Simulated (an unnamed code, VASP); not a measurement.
# NaFeAs: VASP beside the unnamed code

Aim: how closely do two programs agree when they are given the same cell, functional and k mesh? The cell is taken from a series of runs on this material, whose earlier steps may have relaxed, scaled, displaced or heated it; both programs get it as it stands.

Program: the unnamed code. Level of theory: plane waves, with VASP 6.6.1 beside it; PBE. Results are calculated unless marked as measured.

## 1. Starting point

The structure is tetragonal, space group P4/nmm (No. 129). Conventional cell: a = 3.877 Å, b = 3.877 Å, c = 7.322 Å, α = 90.00°, β = 90.00°, γ = 90.00°. Nearest to Na lie 5 As at 2.94 to 3.14 Å and 4 Fe at 3.26 Å. Nearest to Fe lie 4 As at 2.49 Å and 4 Fe at 2.74 Å and 4 Na at 3.26 Å. Nearest to As lie 4 Fe at 2.49 Å and 5 Na at 2.94 to 3.14 Å. Farther neighbours are not listed.

## 2. The unnamed code: relaxation of cell and atoms, PBE

The unnamed code runs on its default PAW (the set named soft_2) files.

The relaxed volume is the usual yardstick between codes: in a stiff, nearly cubic crystal its relative difference is about their pressure difference at one cell divided by the bulk modulus.

File input.yaml:

```yaml
crystal:
  lattice:
    - [3.87676772, 0.0, 0.0]
    - [0.0, 3.87676772, 0.0]
    - [0.0, 0.0, 7.32216623]
  atoms:
    - { symbol: Na, position: [0.0, 0.5, 0.3571843] }
    - { symbol: Na, position: [0.5, 0.0, 0.6428157] }
    - { symbol: Fe, position: [0.0, 0.0, 0.0], spin: 4.0 }
    - { symbol: Fe, position: [0.5, 0.5, 0.0], spin: -4.0 }
    - { symbol: As, position: [0.5, 0.0, 0.21371917] }
    - { symbol: As, position: [0.0, 0.5, 0.78628083] }
kpoints:
  mp_grid: { grid: [8, 8, 4] }
hamiltonian:
  xc: pbe
scf:
  occupations: { method: gaussian, width: 0.1 }
output:
  forces: true
  stress: true
  eigenvalues: true
  populations: true
magnetization:
  spin_polarized: true
relax:
  adjacent_minimum: "off"
  f_tol: 0.005
  max_steps: 60
  cell: { stress_tol: 0.03 }
```

The run is started by

```
dft run input.yaml --threads 8 --pin off --max-ram 16384MiB --backend cpu --events-out ev --progress --plain --runs-dir out
```

Numbers of over 12 decimals in the logs are rounded to 6 here.

The log of the run:

```text
Engine: dft, aarch64-unknown-linux-gnu
Pseudopotentials: kind: paw
Pseudopotential: Na, paw, valence charge 9, recommended cutoff 420 eV (normal), Na.paw
Pseudopotential: Fe, paw, valence charge 16, recommended cutoff 420 eV (normal), Fe.paw
Pseudopotential: As, paw, valence charge 15, recommended cutoff 420 eV (normal), As.paw
Functional definition: PBE
  parameter kappa = 0.804
  parameter beta = 0.066725
  exchange = pbe_x(kappa = kappa, mu = beta*pi^2/3)
  correlation = pbe_c(beta = beta)
Crystal: 6 atoms, lattice volume = 110.047 Å³
Basis set: ecut = 420 eV, 2153 PW (Γ), exchange–correlation on 54×54×100 points (8 copies of the dense FFT grid, shifted against one another)
Bands: 53, of which v1, the nominal top of the filled ones, is band 40 counted from 1 (39 counted from 0)
Symmetry: 8 space group operations
Space group: P-4m2 (ITA 115), of the structure as read, at distance tolerance 4.8e-5 Å
Magnetic group: BNS 129.418 (UNI 1078), of the structure as read, at distance tolerance 4.8e-5 Å
k-points: 45 of 256 (time reversal used)
Non-local potential: Na, projectors of the file, l = 0: 3, l = 1: 2, l = 2: 1
Non-local potential: Fe, projectors of the file, l = 0: 3, l = 1: 2, l = 2: 3, l = 3: 1
Non-local potential: As, projectors of the file, l = 0: 2, l = 1: 2, l = 2: 3, l = 3: 1
PAW form: soft (Blöchl's): semilocal exchange-correlation on the pseudo side does not see the compensation charge
PAW one-centre angular grid: Na, 110 points (default); XC on 64 Gauss nodes
PAW one-centre angular grid: Fe, 590 points (default); XC on 64 Gauss nodes
PAW one-centre angular grid: As, 590 points (default); XC on 64 Gauss nodes
Initial density: superposition of atomic densities (chi_scale 0.1, normalization cell, long waves kept (reshape's long-wave potential 0.17 eV rms))
Starting moments: Σ|m| = 8 μB on 2 of 6 sites
Starting magnetic order: antiferromagnet; an inversion exchanges its spin sublattices: spin-degenerate at every k-point
Initial wavefunctions: pseudopotential atomic-orbital guess
Functional: x = pbe(κ = 0.804, μ = 0.219515), c = pbe(β = 0.066725)
iter 1 solved again at ethr=2.47e-3 eV; its pass at ethr=3.10e-3 eV (dr2=1.98e0 eV) is discarded
SCF iter   1: F=—  HF=-21645.915409 eV  |F-HF|=—  |Δ(HF+E_count)|=         —  Δρ=3.25e-2 (↑3.25e-2 ↓3.25e-2)  dr2=1.98e0  dr2_m=5.64e-1  M=0.000 μB ∫|m|=6.852 μB  β_m=0.30  ethr=2.47e-3  ⟨swp⟩=1.6  Hψ=21558  notcnv=0
Mixer restart at iter 1: flushing history
preconditioner: auto → Kerker (q_TF=auto, 2.587 Å⁻¹)  [metal: Δε(μ)=0.027 eV  Ē_g=8.425 eV  σ=0.100 eV  W_gap=0.15  n_scr=38 (ndim 8)  ℏωp=18.7 eV  f_vac=0.010  D(μ)=5.77/eV (n_scr^D=54)]
spin=Collinear: Kerker preconditioning applied to the charge; magnetization (m = ρ↑ − ρ↓) channel mixes plain (no charge-response kernel on spin).
SCF iter   2: F=—  HF=-21646.264632 eV  |F-HF|=—  |Δ(HF+E_count)|=   3.49e-1  Δρ=2.79e-2 (↑2.79e-2 ↓2.79e-2)  dr2=1.14e0  dr2_m=5.24e-1  M=0.000 μB ∫|m|=6.645 μB  β_m=0.55  ethr=2.47e-3  ⟨swp⟩=2.0  Hψ=5868  notcnv=0
SCF iter   3: F=—  HF=-21647.392557 eV  |F-HF|=—  |Δ(HF+E_count)|=    1.13e0  Δρ=1.80e-2 (↑1.80e-2 ↓1.80e-2)  dr2=4.48e-1  dr2_m=2.86e-1  M=-0.000 μB ∫|m|=5.883 μB  β_m=0.82  ethr=1.43e-3  ⟨swp⟩=3.1  Hψ=8220  notcnv=0  defer=402
SCF iter   4: F=—  HF=-21647.606765 eV  |F-HF|=—  |Δ(HF+E_count)|=   2.14e-1  Δρ=1.08e-2 (↑1.08e-2 ↓1.08e-2)  dr2=1.40e-1  dr2_m=9.51e-2  M=-0.000 μB ∫|m|=5.436 μB  β_m=0.91  ethr=5.59e-4  ⟨swp⟩=2.6  Hψ=8422  notcnv=0  defer=524
SCF iter   5: F=—  HF=-21647.658205 eV  |F-HF|=—  |Δ(HF+E_count)|=         —  Δρ=5.34e-3 (↑5.33e-3 ↓5.34e-3)  dr2=1.09e-1  dr2_m=7.11e-3  M=-0.000 μB ∫|m|=4.973 μB  β_m=0.91  ethr=1.74e-4  ⟨swp⟩=2.6  Hψ=9513  notcnv=0  defer=554
Mixer restart at iter 5: flushing history
SCF iter   6: F=—  HF=-21647.669154 eV  |F-HF|=—  |Δ(HF+E_count)|=   1.09e-2  Δρ=9.38e-3 (↑9.38e-3 ↓9.37e-3)  dr2=2.53e-1  dr2_m=4.65e-3  M=0.000 μB ∫|m|=4.954 μB  β_m=0.50  ethr=1.36e-4  ⟨swp⟩=2.7  Hψ=9249  notcnv=0  defer=570
SCF iter   7: F=—  HF=-21647.625061 eV  |F-HF|=—  |Δ(HF+E_count)|=   4.41e-2  Δρ=2.56e-3 (↑2.56e-3 ↓2.56e-3)  dr2=2.35e-2  dr2_m=1.06e-3  M=-0.000 μB ∫|m|=4.965 μB  β_m=0.83  ethr=1.36e-4  ⟨swp⟩=2.0  Hψ=9344  notcnv=0  defer=590
[...]
SCF iter  11: F=—  HF=-21647.855209 eV  |F-HF|=—  |Δ(HF+E_count)|=   2.86e-9  Δρ=1.40e-6 (↑1.40e-6 ↓1.39e-6)  dr2=5.16e-9  dr2_m=8.64e-10  M=-0.000 μB ∫|m|=4.003 μB  β_m=0.86  ethr=1.35e-12  ⟨swp⟩=2.0  Hψ=5846  notcnv=0
SCF iter  12: F=—  HF=-21647.855209 eV  |F-HF|=—  |Δ(HF+E_count)|=  4.11e-10  Δρ=1.43e-6 (↑1.26e-6 ↓1.43e-6)  dr2=4.71e-9  dr2_m=7.92e-10  M=-0.000 μB ∫|m|=4.003 μB  β_m=0.93  ethr=1.35e-12  ⟨swp⟩=2.0  Hψ=5628  notcnv=0
SCF iter  13: F=—  HF=-21647.855209 eV  |F-HF|=—  |Δ(HF+E_count)|=   2.25e-9  Δρ=1.40e-6 (↑1.24e-6 ↓1.40e-6)  dr2=3.92e-9  dr2_m=8.42e-10  M=-0.000 μB ∫|m|=4.003 μB  β_m=0.96  ethr=1.35e-12  ⟨swp⟩=2.0  Hψ=5253  notcnv=0
SCF iter  14: F=—  HF=-21647.855209 eV  |F-HF|=—  |Δ(HF+E_count)|=  7.71e-10  Δρ=1.23e-6 (↑1.18e-6 ↓1.23e-6)  dr2=3.60e-9  dr2_m=6.19e-10  M=-0.000 μB ∫|m|=4.003 μB  β_m=0.98  ethr=1.35e-12  ⟨swp⟩=1.0  Hψ=4770  notcnv=0
SCF iter  15: F=—  HF=-21647.855209 eV  |F-HF|=—  |Δ(HF+E_count)|=   1.14e-9  Δρ=1.20e-6 (↑1.13e-6 ↓1.20e-6)  dr2=3.31e-9  dr2_m=5.98e-10  M=-0.000 μB ∫|m|=4.003 μB  β_m=0.99  ethr=1.35e-12  ⟨swp⟩=1.0  Hψ=4770  notcnv=0
SCF iter  16: F=—  HF=-21647.855209 eV  |F-HF|=—  |Δ(HF+E_count)|=   2.26e-9  Δρ=1.03e-6 (↑1.03e-6 ↓1.03e-6)  dr2=2.58e-9  dr2_m=4.86e-10  M=-0.000 μB ∫|m|=4.003 μB  β_m=1.00  ethr=1.35e-12  ⟨swp⟩=1.3  Hψ=4822  notcnv=0
SCF iter  17: F=—  HF=-21647.855209 eV  |F-HF|=—  |Δ(HF+E_count)|=   8.44e-9  Δρ=3.00e-7 (↑1.86e-7 ↓3.00e-7)  dr2=4.59e-11  dr2_m=5.09e-11  M=0.000 μB ∫|m|=4.003 μB  β_m=0.93  ethr=1.35e-12  ⟨swp⟩=2.0  Hψ=7995  notcnv=0
SCF iter  18: F=—  HF=-21647.855209 eV  |F-HF|=—  |Δ(HF+E_count)|=  2.55e-11  Δρ=9.88e-8 (↑7.37e-8 ↓9.88e-8)  dr2=8.55e-12  dr2_m=5.35e-12  M=-0.000 μB ∫|m|=4.003 μB  β_m=0.96  ethr=1.00e-12  ⟨swp⟩=1.6  Hψ=4903  notcnv=0
SCF iter  19: F=—  HF=-21647.855209 eV  |F-HF|=—  |Δ(HF+E_count)|=    0.00e0  Δρ=5.68e-8 (↑3.85e-8 ↓5.68e-8)  dr2=1.36e-12  dr2_m=1.84e-12  M=-0.000 μB ∫|m|=4.003 μB  β_m=0.98  ethr=1.00e-12  ⟨swp⟩=1.0  Hψ=4770  notcnv=0
SCF iter  20: F=-21647.855209 eV  HF=-21647.855209 eV  |F-HF|=3.64e-12  |Δ(HF+E_count)|=    0.00e0  Δρ=4.48e-8 (↑4.11e-8 ↓4.48e-8)  dr2=8.93e-12  dr2_m=2.01e-13  M=-0.000 μB ∫|m|=4.003 μB  ethr=1.00e-12  ⟨swp⟩=3.5  Hψ=17226  notcnv=0
SCF 6 converged in 20 iterations: F = -21647.855209 eV  dr2 = 8.93e-12
relax step   6: F+E_penalty+E_count = -21647.85520935 eV  Δ(F+E_penalty+E_count) = +3.200e-5 eV  max|allowed force component| = 3.396e-3 eV/Å  Δτ_max = 0.0000 Å  P = +0.014 GPa  Ω = 109.177 Å³  stress off target by 2.02e-2 GPa  SCF on the basis re-selected at this cell (its energy is not comparable with the rows above)  (20 SCF iters)
basis re-selected at this cell: Δ(F+E_penalty+E_count) = +3.200e-5 eV, ΔP = +0.005 GPa vs the last step (what re-selecting the basis moved, of the pressure what is left beyond the Pulay correction that the steps carried, after the strain that the cell walked since its last selection, with what the two solves' SCF thresholds leave and, on support functions, any second-order correction that the steps lacked; it is no measure of the basis error at this ecutwfc). The dense FFT grid was sized anew with the basis: this SCF ran on 27×27×48 points, the steps before it on 27×27×50, so part of this shift can come from that change (see relax.cell in the input reference). [rest of the remark cut]
SCF converged after 20 iterations
Magnetization: -0.0000 μB (40.0000 up, 40.0000 down)
Absolute magnetization: 4.0065 μB (∫|ρ↑−ρ↓|, with the PAW one-centre terms)
Spin contamination: 1.4108 ħ² per cell (⟨S²⟩ above its minimum at these occupations)
Per-site moments (μB) at R_I (Å): [(5.370173305477582e-9, 1.237053), (5.370173618713013e-9, 1.237053), (1.772466, 0.986607), (-1.772467, 0.986607), (2.5409268883202265e-8, 0.986607), (2.540926866502606e-8, 0.986607)]
Free energy (F): -21647.855209 eV
Harris-Foulkes:  -21647.855209 eV  (|F-HF|=3.64e-12)
Internal energy: -21647.834421 eV  (E = F + TS)
E sigma→0 (E₀):  -21647.844815 eV
Entropy (-TS):   -0.020788 eV (-3.465 meV/atom)
Fermi energy:    9.729197 eV
--- Per-component energies (eV) ---
  E_band       = -1515.015583
  E_kinetic    = 1154.645444
  E_local      = -13946.710081  (includes V_loc(G=0)·N_el)
  E_nonlocal   = -669.119834
  E_hartree    = 6364.766850
  E_xc         = -473.188090
  E_vxc        = -563.823928  (∫ρ·V_xc dr)
  E_paw        = -6933.019084  (= ΣΔE_a)
  E_vpaw       = -219.542466  (= ΣTr[D̂ρ^β])
  E_aug_tail   = 0.001621  (compensation charges beyond the density's cutoff)
  E_ewald      = -7145.211246
  E_smearing   = -0.020788  (= −TS)
  E_closure    = 0.000000  (closes the sum)
  Σ components = -21647.855209   (vs F -21647.855209, Δ=0.00e0)
--- Forces (eV/Å), atoms counted from 1 ---
  atom   1  Na     0.00000000    -0.00000000     0.00013113
  atom   2  Na     0.00000000     0.00000000    -0.00013113
  atom   3  Fe    -0.00000000    -0.00000000     0.00000000
  atom   4  Fe     0.00000000     0.00000000    -0.00000000
  atom   5  As     0.00000000    -0.00000000     0.00339564
  atom   6  As    -0.00000000     0.00000000    -0.00339564
  max |Σ_I F_I| component: 4.34e-19 eV/Å
--- Stress (GPa, compression-positive) ---
        0.020225      -0.000000      -0.000000
       -0.000000       0.020225      -0.000000
       -0.000000      -0.000000       0.002597
  P = ⅓ Tr σ = 0.0143 GPa (0.143 kbar)
--- Band table (eV; the first three rows and the last of 90) ---
  k-point 0 ↑: bands = [... 36 lower, 9.3775, 9.4283, 9.6698, 9.6698, 10.3258, 11.0926, 11.1669, 12.4194, ... 9 higher]
  k-point 1 ↑: bands = [... 36 lower, 9.0915, 9.6061, 9.6738, 9.6738, 10.2208, 10.3259, 12.2971, 12.2971, ... 9 higher]
  k-point 2 ↑: bands = [... 36 lower, 8.7789, 9.6780, 9.6780, 9.7706, 9.8614, 10.3259, 12.1873, 12.1873, ... 9 higher]
  k-point 44 ↓: bands = [... 36 lower, 7.7492, 8.0533, 8.1815, 9.5848, 9.5848, 9.7398, 10.4846, 10.8032, ... 9 higher]
--- Relaxed structure (5 steps of the walk, 5 accepted, 1 SCFs on fresh bases) ---
  F+E_penalty+E_count = -21647.85520935 eV   max|allowed force component| = 3.396e-3 eV/Å   (the final SCF, on the basis selected at the relaxed cell)
  cell:  # Å, volume = 109.1766 Å³
    - [3.949320, 0.0, 0]
    - [0.0, 3.949320, 0.0]
    - [0, 0.0, 6.999785]
  atoms:
    - { symbol: Na, position: [0, 0.5, 0.348966] }
    - { symbol: Na, position: [0.5, 0.0, 0.651034] }
    - { symbol: Fe, position: [0, 0.0, -3.1588529432166994e-19] }
    - { symbol: Fe, position: [0.5, 0.5, -3.1588529432166994e-19] }
    - { symbol: As, position: [0.5, 0.0, 0.192800] }
    - { symbol: As, position: [0, 0.5, 0.807200] }
--- Löwdin populations: 6 sites ---
  site symbol       q [e]    m [muB]
     0     Na      8.4201     0.0000
     1     Na      8.4201     0.0000
     2     Fe     15.5933     1.8490
     3     Fe     15.5933    -1.8490
     4     As     15.7204     0.0000
     5     As     15.7204     0.0000
  spilling = 0.006656 (of n_electrons = 80.000000)
```

The job ended after 58 s (8 threads of Arm Neoverse V2, shared host; peak memory 0.83 GiB).

The column dr2 measures how far the density is from self-consistency, as an energy; F and HF (Harris–Foulkes) agree once it is small.

(Continued in part 2 of 2.)

[Lines on the potential files, build, host, timing and source positions are cut from VASP's logs without a mark.]

[Logs are printed without paths, hosts, clocks, repeated set-up lines and the standing remarks that a program may print on its own settings, such as how far it seeks lower states.]

[Hosts, paths, dates, database ids (printed as entryN), source tags and the programs' standing remarks are cut or masked in the printed files.]

[VASP runs that did not converge can be left out without a line of their own.]
